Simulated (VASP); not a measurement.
# Dynamics of CsGdMnSe3 at finite temperature, part 2 of 3

Wanted: temperature and structure of CsGdMnSe3 along a short trajectory. The start is a cell from a database of measured crystal structures.

VASP 6.6.1; PBE, spin-polarised from a ferromagnetic start, 4f electrons in the core; plane waves and PAW (Gd_3, Cs_sv, Se, Mn).

Still holding for the runs below: The data set Gd_3 holds the 4f electrons frozen in the core, so no f bands or f moments appear. The magnetic state follows from one typed start and may not be the lowest.

So far. Step 2 (Relax the host): The run ended after 21 ionic steps, 0.055 eV below its first step, once forces and stress met EDIFFG = -0.03.

## (3) Molecular dynamics

System of this step: CsGdMnSe3. The structure is orthorhombic, space group Cmcm (No. 63). The conventional cell has a = 4.265 Å, b = 16.221 Å, c = 11.164 Å, α = 90.00°, β = 90.00°, γ = 90.00°. Nearest to Gd lie 6 Se at 2.92 to 2.93 Å. Nearest to Cs lie 8 Se at 3.70 to 4.02 Å. Se has 2 Mn at 2.60 Å and 2 Gd at 2.93 Å and 2 Cs at 3.70 Å nearest. Nearest to Se lie 1 Mn at 2.48 Å and 2 Gd at 2.92 Å and 3 Cs at 3.79 to 4.02 Å. Nearest to Mn lie 4 Se at 2.48 to 2.60 Å. Farther neighbours and most contacts between anions are not listed.

Few k-points, a looser threshold and, at fixed cell, a modest cutoff make many steps affordable, at some cost in the accuracy of forces and more in that of pressure. The electronic smearing is set to the highest ionic temperature of the stage, and to no less than 300 K.

The input, INCAR:

```
SYSTEM = CsGdMnSe3
PREC = Normal
ENCUT = 230
EDIFF = 1E-04
NELM = 120
ISMEAR = -1
SIGMA = 0.1034
LREAL = Auto
ALGO = Fast
GGA = PE
NBANDS = 132
ISPIN = 2
MAGMOM = 0 0 0 0 0 0 0 0 0 0 0 0 0 0 0 0 0 0 0 0 4 4 4 4
LASPH = .TRUE.
LMAXMIX = 6
LWAVE = .FALSE.
LCHARG = .FALSE.
NCORE = 4
IBRION = 0
NSW = 250
POTIM = 2
TEBEG = 1200
TEEND = 1200
ISYM = 0
ISIF = 2
NELMIN = 4
MAXMIX = 40
NBLOCK = 1
RANDOM_SEED = 26689 0 0
NWRITE = 1
MDALGO = 5
CSVR_PERIOD = 20
```

The input, POSCAR:

```
CsGdMnSe3
1.0
    2.1326723908     -8.1103794364      0.0000000000
    4.2653447816     16.2207588728      0.0000000000
    0.0000000000      0.0000000000     11.1635862785
Gd Cs Se Mn
4 4 12 4
Direct
    0.0000000000      0.0000000000      0.0000000000
    0.0000000000      0.5000000000      0.0000000000
    0.0000000000      0.0000000000      0.5000000000
    0.0000000000      0.5000000000      0.5000000000
    0.7417446611      0.1291276694      0.2500000000
    0.7417446611      0.6291276694      0.2500000000
    0.2582553389      0.3708723306      0.7500000000
    0.2582553389      0.8708723306      0.7500000000
    0.0554929159      0.4722535420      0.2500000000
    0.0554929159      0.9722535421      0.2500000000
    0.9445070841      0.0277464579      0.7500000000
    0.9445070841      0.5277464579      0.7500000000
    0.6158432388      0.1920783806      0.9394851225
    0.6158432388      0.6920783806      0.9394851225
    0.3841567612      0.3079216194      0.4394851225
    0.3841567612      0.8079216194      0.4394851225
    0.3841567612      0.3079216194      0.0605148775
    0.3841567612      0.8079216194      0.0605148775
    0.6158432388      0.1920783806      0.5605148775
    0.6158432388      0.6920783806      0.5605148775
    0.4643489224      0.2678255388      0.2500000000
    0.4643489224      0.7678255388      0.2500000000
    0.5356510776      0.2321744612      0.7500000000
    0.5356510776      0.7321744612      0.7500000000
```

The input, KPOINTS:

```
Automatic mesh
0
Gamma
1 1 1
0 0 0
```

PAW data sets: Gd_3, Cs_sv, Se and Mn (PBE family, release 64).

Launch:

```console
> mpirun -np 4 vasp_gam
```

Log:

```text
[banner, memory and clock lines left out]
running    4 mpi-ranks, on    1 nodes
 distrk:  each k-point on    4 cores,    1 groups
 distr:  one band on    4 cores,    1 groups

 POSCAR found type information on POSCAR GdCsSeMn
 POSCAR found :  4 types and      24 ions
 LDA part: xc-table for (Slater+PW92), standard interpolation
 POSCAR, INCAR and KPOINTS ok, starting setup
 FFT: planning ... GRIDC
 FFT: planning ... GRID_SOFT
 FFT: planning ... GRID
 WAVECAR not read
 prediction of wavefunctions initialized - no I/O
 entering main loop
       N       E                     dE             d eps       ncg     rms          rms(c)
DAV:   1     0.105136667869E+04    0.10514E+04   -0.50370E+04   592   0.616E+02
DAV:   2     0.230852416530E+02   -0.10283E+04   -0.91812E+03   672   0.199E+02
DAV:   3    -0.132320361369E+03   -0.15541E+03   -0.14892E+03   688   0.772E+01
DAV:   4    -0.139868196077E+03   -0.75478E+01   -0.74700E+01   680   0.213E+01
DAV:   5    -0.140121356416E+03   -0.25316E+00   -0.25267E+00   728   0.350E+00    0.533E+01
RMM:   6    -0.156666738971E+03   -0.16545E+02   -0.17139E+02   528   0.326E+01    0.745E+01
RMM:   7    -0.129605973814E+03    0.27061E+02   -0.38446E+01   529   0.163E+01    0.336E+01
RMM:   8    -0.131258507167E+03   -0.16525E+01   -0.47058E+00   529   0.384E+00    0.158E+01
RMM:   9    -0.130592375106E+03    0.66613E+00   -0.30175E+00   543   0.359E+00    0.843E+00
RMM:  10    -0.130268725503E+03    0.32365E+00   -0.10230E+00   584   0.205E+00    0.614E+00
RMM:  11    -0.130112856660E+03    0.15587E+00   -0.43474E-01   540   0.106E+00    0.377E+00
RMM:  12    -0.130075311496E+03    0.37545E-01   -0.50231E-01   558   0.108E+00    0.111E+00
RMM:  13    -0.130078444114E+03   -0.31326E-02   -0.56814E-02   573   0.387E-01    0.664E-01
RMM:  14    -0.130080900527E+03   -0.24564E-02   -0.13773E-02   562   0.212E-01    0.375E-01
RMM:  15    -0.130081631820E+03   -0.73129E-03   -0.85438E-03   530   0.161E-01    0.173E-01
RMM:  16    -0.130082060143E+03   -0.42832E-03   -0.27772E-03   542   0.862E-02    0.123E-01
RMM:  17    -0.130082097177E+03   -0.37034E-04   -0.37093E-04   424   0.356E-02
      1 T=  1302. E= -.12621088E+03 F= -.13008210E+03 E0= -.13003410E+03  EK= 0.38712E+01 SP= 0.00E+00 SK= 0.00E+00 mag=     19.746
 bond charge predicted
       N       E                     dE             d eps       ncg     rms          rms(c)
DAV:   1    -0.130023822126E+03    0.58238E-01   -0.48668E+00   592   0.475E+00    0.168E+00
RMM:   2    -0.130061306987E+03   -0.37485E-01   -0.18670E-01   528   0.107E+00    0.829E-01
RMM:   3    -0.130071963399E+03   -0.10656E-01   -0.32274E-02   561   0.500E-01    0.349E-01
RMM:   4    -0.130072429645E+03   -0.46625E-03   -0.71606E-03   589   0.215E-01    0.273E-01
RMM:   5    -0.130072416554E+03    0.13090E-04   -0.14479E-03   529   0.918E-02    0.218E-01
RMM:   6    -0.130072303628E+03    0.11293E-03   -0.48656E-04   474   0.505E-02    0.947E-02
RMM:   7    -0.130072318552E+03   -0.14924E-04   -0.26025E-04   423   0.370E-02
      2 T=  1342. E= -.12608146E+03 F= -.13007232E+03 E0= -.13002476E+03  EK= 0.39909E+01 SP= 0.00E+00 SK= 0.00E+00 mag=     19.747
[... from here on, the cycles between the ionic steps are left out ...]
      5 T=  1442. E= -.12562786E+03 F= -.12991382E+03 E0= -.12986604E+03  EK= 0.42860E+01 SP= 0.00E+00 SK= 0.00E+00 mag=     19.746
      9 T=  1803. E= -.12398110E+03 F= -.12934272E+03 E0= -.12929192E+03  EK= 0.53616E+01 SP= 0.00E+00 SK= 0.00E+00 mag=     19.723
     13 T=  1367. E= -.12438621E+03 F= -.12845115E+03 E0= -.12839461E+03  EK= 0.40649E+01 SP= 0.00E+00 SK= 0.00E+00 mag=     19.683
     17 T=  1090. E= -.12460972E+03 F= -.12784898E+03 E0= -.12778913E+03  EK= 0.32393E+01 SP= 0.00E+00 SK= 0.00E+00 mag=     19.660
     21 T=   857. E= -.12509485E+03 F= -.12764166E+03 E0= -.12758299E+03  EK= 0.25468E+01 SP= 0.00E+00 SK= 0.00E+00 mag=     19.675
     25 T=  1116. E= -.12418330E+03 F= -.12750077E+03 E0= -.12744643E+03  EK= 0.33175E+01 SP= 0.00E+00 SK= 0.00E+00 mag=     19.713
     29 T=  1240. E= -.12351979E+03 F= -.12720712E+03 E0= -.12715776E+03  EK= 0.36873E+01 SP= 0.00E+00 SK= 0.00E+00 mag=     19.750
     33 T=  1199. E= -.12326281E+03 F= -.12682654E+03 E0= -.12678242E+03  EK= 0.35637E+01 SP= 0.00E+00 SK= 0.00E+00 mag=     19.790
     37 T=  1071. E= -.12332010E+03 F= -.12650557E+03 E0= -.12646557E+03  EK= 0.31855E+01 SP= 0.00E+00 SK= 0.00E+00 mag=     19.816
     41 T=   914. E= -.12361275E+03 F= -.12632915E+03 E0= -.12629201E+03  EK= 0.27164E+01 SP= 0.00E+00 SK= 0.00E+00 mag=     19.836
     45 T=  1147. E= -.12288135E+03 F= -.12629171E+03 E0= -.12625648E+03  EK= 0.34104E+01 SP= 0.00E+00 SK= 0.00E+00 mag=     19.848
     49 T=  1142. E= -.12290269E+03 F= -.12629775E+03 E0= -.12626350E+03  EK= 0.33951E+01 SP= 0.00E+00 SK= 0.00E+00 mag=     19.854
     53 T=   979. E= -.12336077E+03 F= -.12627248E+03 E0= -.12623840E+03  EK= 0.29117E+01 SP= 0.00E+00 SK= 0.00E+00 mag=     19.855
     57 T=  1121. E= -.12289524E+03 F= -.12622776E+03 E0= -.12619369E+03  EK= 0.33325E+01 SP= 0.00E+00 SK= 0.00E+00 mag=     19.854
     61 T=   766. E= -.12389284E+03 F= -.12617153E+03 E0= -.12613700E+03  EK= 0.22787E+01 SP= 0.00E+00 SK= 0.00E+00 mag=     19.849
     65 T=   797. E= -.12378958E+03 F= -.12615855E+03 E0= -.12612307E+03  EK= 0.23690E+01 SP= 0.00E+00 SK= 0.00E+00 mag=     19.839
     69 T=   812. E= -.12375640E+03 F= -.12617029E+03 E0= -.12613277E+03  EK= 0.24139E+01 SP= 0.00E+00 SK= 0.00E+00 mag=     19.824
     73 T=  1030. E= -.12311348E+03 F= -.12617504E+03 E0= -.12613315E+03  EK= 0.30616E+01 SP= 0.00E+00 SK= 0.00E+00 mag=     19.792
     77 T=  1201. E= -.12258014E+03 F= -.12615140E+03 E0= -.12610152E+03  EK= 0.35713E+01 SP= 0.00E+00 SK= 0.00E+00 mag=     19.727
     81 T=   994. E= -.12313557E+03 F= -.12609117E+03 E0= -.12603053E+03  EK= 0.29556E+01 SP= 0.00E+00 SK= 0.00E+00 mag=     19.631
     85 T=   989. E= -.12306736E+03 F= -.12600682E+03 E0= -.12593571E+03  EK= 0.29395E+01 SP= 0.00E+00 SK= 0.00E+00 mag=     19.525
     89 T=  1026. E= -.12282727E+03 F= -.12587869E+03 E0= -.12579985E+03  EK= 0.30514E+01 SP= 0.00E+00 SK= 0.00E+00 mag=     19.439
     93 T=   974. E= -.12281977E+03 F= -.12571478E+03 E0= -.12563276E+03  EK= 0.28950E+01 SP= 0.00E+00 SK= 0.00E+00 mag=     19.408
     97 T=  1041. E= -.12258597E+03 F= -.12567983E+03 E0= -.12560110E+03  EK= 0.30939E+01 SP= 0.00E+00 SK= 0.00E+00 mag=     19.458
    101 T=  1039. E= -.12275124E+03 F= -.12584002E+03 E0= -.12577161E+03  EK= 0.30888E+01 SP= 0.00E+00 SK= 0.00E+00 mag=     19.579
    105 T=  1020. E= -.12299740E+03 F= -.12603100E+03 E0= -.12597695E+03  EK= 0.30336E+01 SP= 0.00E+00 SK= 0.00E+00 mag=     19.711
    109 T=   930. E= -.12332897E+03 F= -.12609439E+03 E0= -.12605335E+03  EK= 0.27654E+01 SP= 0.00E+00 SK= 0.00E+00 mag=     19.809
    113 T=  1119. E= -.12269415E+03 F= -.12602013E+03 E0= -.12598876E+03  EK= 0.33260E+01 SP= 0.00E+00 SK= 0.00E+00 mag=     19.867
    117 T=  1078. E= -.12259484E+03 F= -.12580115E+03 E0= -.12577506E+03  EK= 0.32063E+01 SP= 0.00E+00 SK= 0.00E+00 mag=     19.895
    121 T=  1357. E= -.12153743E+03 F= -.12557232E+03 E0= -.12554765E+03  EK= 0.40349E+01 SP= 0.00E+00 SK= 0.00E+00 mag=     19.902
    125 T=  1488. E= -.12102441E+03 F= -.12544905E+03 E0= -.12542401E+03  EK= 0.44246E+01 SP= 0.00E+00 SK= 0.00E+00 mag=     19.900
    129 T=  1423. E= -.12121224E+03 F= -.12544401E+03 E0= -.12541816E+03  EK= 0.42318E+01 SP= 0.00E+00 SK= 0.00E+00 mag=     19.896
    133 T=  1208. E= -.12186898E+03 F= -.12546073E+03 E0= -.12543429E+03  EK= 0.35918E+01 SP= 0.00E+00 SK= 0.00E+00 mag=     19.893
    137 T=   954. E= -.12261572E+03 F= -.12545115E+03 E0= -.12542455E+03  EK= 0.28354E+01 SP= 0.00E+00 SK= 0.00E+00 mag=     19.891
    141 T=   991. E= -.12248877E+03 F= -.12543517E+03 E0= -.12540919E+03  EK= 0.29464E+01 SP= 0.00E+00 SK= 0.00E+00 mag=     19.893
    145 T=  1161. E= -.12199616E+03 F= -.12544655E+03 E0= -.12542175E+03  EK= 0.34504E+01 SP= 0.00E+00 SK= 0.00E+00 mag=     19.899
    149 T=   961. E= -.12261978E+03 F= -.12547683E+03 E0= -.12545351E+03  EK= 0.28570E+01 SP= 0.00E+00 SK= 0.00E+00 mag=     19.907
    153 T=  1079. E= -.12232743E+03 F= -.12553666E+03 E0= -.12551469E+03  EK= 0.32092E+01 SP= 0.00E+00 SK= 0.00E+00 mag=     19.914
    157 T=  1219. E= -.12198473E+03 F= -.12560770E+03 E0= -.12558659E+03  EK= 0.36230E+01 SP= 0.00E+00 SK= 0.00E+00 mag=     19.919
    161 T=  1399. E= -.12149735E+03 F= -.12565521E+03 E0= -.12563413E+03  EK= 0.41579E+01 SP= 0.00E+00 SK= 0.00E+00 mag=     19.920
    165 T=  1217. E= -.12204995E+03 F= -.12566812E+03 E0= -.12564608E+03  EK= 0.36182E+01 SP= 0.00E+00 SK= 0.00E+00 mag=     19.915
    169 T=  1066. E= -.12254707E+03 F= -.12571776E+03 E0= -.12569428E+03  EK= 0.31707E+01 SP= 0.00E+00 SK= 0.00E+00 mag=     19.909
    173 T=   834. E= -.12336483E+03 F= -.12584334E+03 E0= -.12581837E+03  EK= 0.24785E+01 SP= 0.00E+00 SK= 0.00E+00 mag=     19.901
    177 T=  1035. E= -.12297585E+03 F= -.12605198E+03 E0= -.12602504E+03  EK= 0.30761E+01 SP= 0.00E+00 SK= 0.00E+00 mag=     19.889
    181 T=  1310. E= -.12237698E+03 F= -.12627057E+03 E0= -.12624056E+03  EK= 0.38936E+01 SP= 0.00E+00 SK= 0.00E+00 mag=     19.871
    185 T=  1392. E= -.12225841E+03 F= -.12639589E+03 E0= -.12636096E+03  EK= 0.41375E+01 SP= 0.00E+00 SK= 0.00E+00 mag=     19.840
    189 T=  1357. E= -.12233657E+03 F= -.12636945E+03 E0= -.12632776E+03  EK= 0.40329E+01 SP= 0.00E+00 SK= 0.00E+00 mag=     19.797
    193 T=  1203. E= -.12264802E+03 F= -.12622407E+03 E0= -.12617329E+03  EK= 0.35760E+01 SP= 0.00E+00 SK= 0.00E+00 mag=     19.735
    197 T=  1208. E= -.12247473E+03 F= -.12606625E+03 E0= -.12600632E+03  EK= 0.35915E+01 SP= 0.00E+00 SK= 0.00E+00 mag=     19.666
    201 T=  1341. E= -.12205528E+03 F= -.12604068E+03 E0= -.12597466E+03  EK= 0.39854E+01 SP= 0.00E+00 SK= 0.00E+00 mag=     19.607
    205 T=  1192. E= -.12267744E+03 F= -.12622134E+03 E0= -.12615458E+03  EK= 0.35439E+01 SP= 0.00E+00 SK= 0.00E+00 mag=     19.582
    209 T=  1264. E= -.12278898E+03 F= -.12654795E+03 E0= -.12648504E+03  EK= 0.37590E+01 SP= 0.00E+00 SK= 0.00E+00 mag=     19.606
    213 T=  1700. E= -.12184799E+03 F= -.12690095E+03 E0= -.12684488E+03  EK= 0.50530E+01 SP= 0.00E+00 SK= 0.00E+00 mag=     19.665
    217 T=  1608. E= -.12235195E+03 F= -.12713287E+03 E0= -.12708462E+03  EK= 0.47809E+01 SP= 0.00E+00 SK= 0.00E+00 mag=     19.735
    221 T=  1309. E= -.12329283E+03 F= -.12718435E+03 E0= -.12714222E+03  EK= 0.38915E+01 SP= 0.00E+00 SK= 0.00E+00 mag=     19.788
    225 T=  1300. E= -.12326130E+03 F= -.12712500E+03 E0= -.12708639E+03  EK= 0.38637E+01 SP= 0.00E+00 SK= 0.00E+00 mag=     19.817
    229 T=  1379. E= -.12291934E+03 F= -.12701811E+03 E0= -.12697996E+03  EK= 0.40988E+01 SP= 0.00E+00 SK= 0.00E+00 mag=     19.821
    233 T=  1299. E= -.12305294E+03 F= -.12691573E+03 E0= -.12687577E+03  EK= 0.38628E+01 SP= 0.00E+00 SK= 0.00E+00 mag=     19.809
    237 T=  1089. E= -.12361209E+03 F= -.12684898E+03 E0= -.12680646E+03  EK= 0.32369E+01 SP= 0.00E+00 SK= 0.00E+00 mag=     19.791
    241 T=  1119. E= -.12353821E+03 F= -.12686487E+03 E0= -.12682047E+03  EK= 0.33267E+01 SP= 0.00E+00 SK= 0.00E+00 mag=     19.778
    245 T=  1424. E= -.12274309E+03 F= -.12697650E+03 E0= -.12693128E+03  EK= 0.42334E+01 SP= 0.00E+00 SK= 0.00E+00 mag=     19.775
    249 T=  1677. E= -.12211835E+03 F= -.12710461E+03 E0= -.12705870E+03  EK= 0.49863E+01 SP= 0.00E+00 SK= 0.00E+00 mag=     19.772
Information: wavefunction orthogonal band  132  0.8943
 bond charge predicted
 prediction of wavefunctions
       N       E                     dE             d eps       ncg     rms          rms(c)
DAV:   1    -0.127117110042E+03   -0.12591E-01   -0.32660E-02   904   0.193E+00    0.114E-01
RMM:   2    -0.127118749095E+03   -0.16391E-02   -0.16448E-02   545   0.215E-01    0.951E-02
RMM:   3    -0.127119152454E+03   -0.40336E-03   -0.33604E-03   545   0.102E-01    0.741E-02
RMM:   4    -0.127119221239E+03   -0.68785E-04   -0.58886E-04   385   0.446E-02
    250 T=  1572. E= -.12244545E+03 F= -.12711922E+03 E0= -.12707301E+03  EK= 0.46738E+01 SP= 0.00E+00 SK= 0.00E+00 mag=     19.771
 bond charge predicted
 prediction of wavefunctions
 wavefunctions rotated
```

Wall time 29 min (4 MPI ranks of Intel Xeon 6975P-C (Granite Rapids), shared host); peak memory 0.87 GiB.

[end of part 2 of 3]

[Lines on the potential files, build, host, timing and source positions are cut from VASP's logs without a mark.]

[Logs are printed without paths, hosts, clocks, repeated set-up lines and the standing remarks that a program may print on its own settings, such as how far it seeks lower states.]

[Hosts, paths, dates, database ids (printed as entryN), source tags and the programs' standing remarks are cut or masked in the printed files.]

[Runs that stopped without an error message from VASP are left out.]
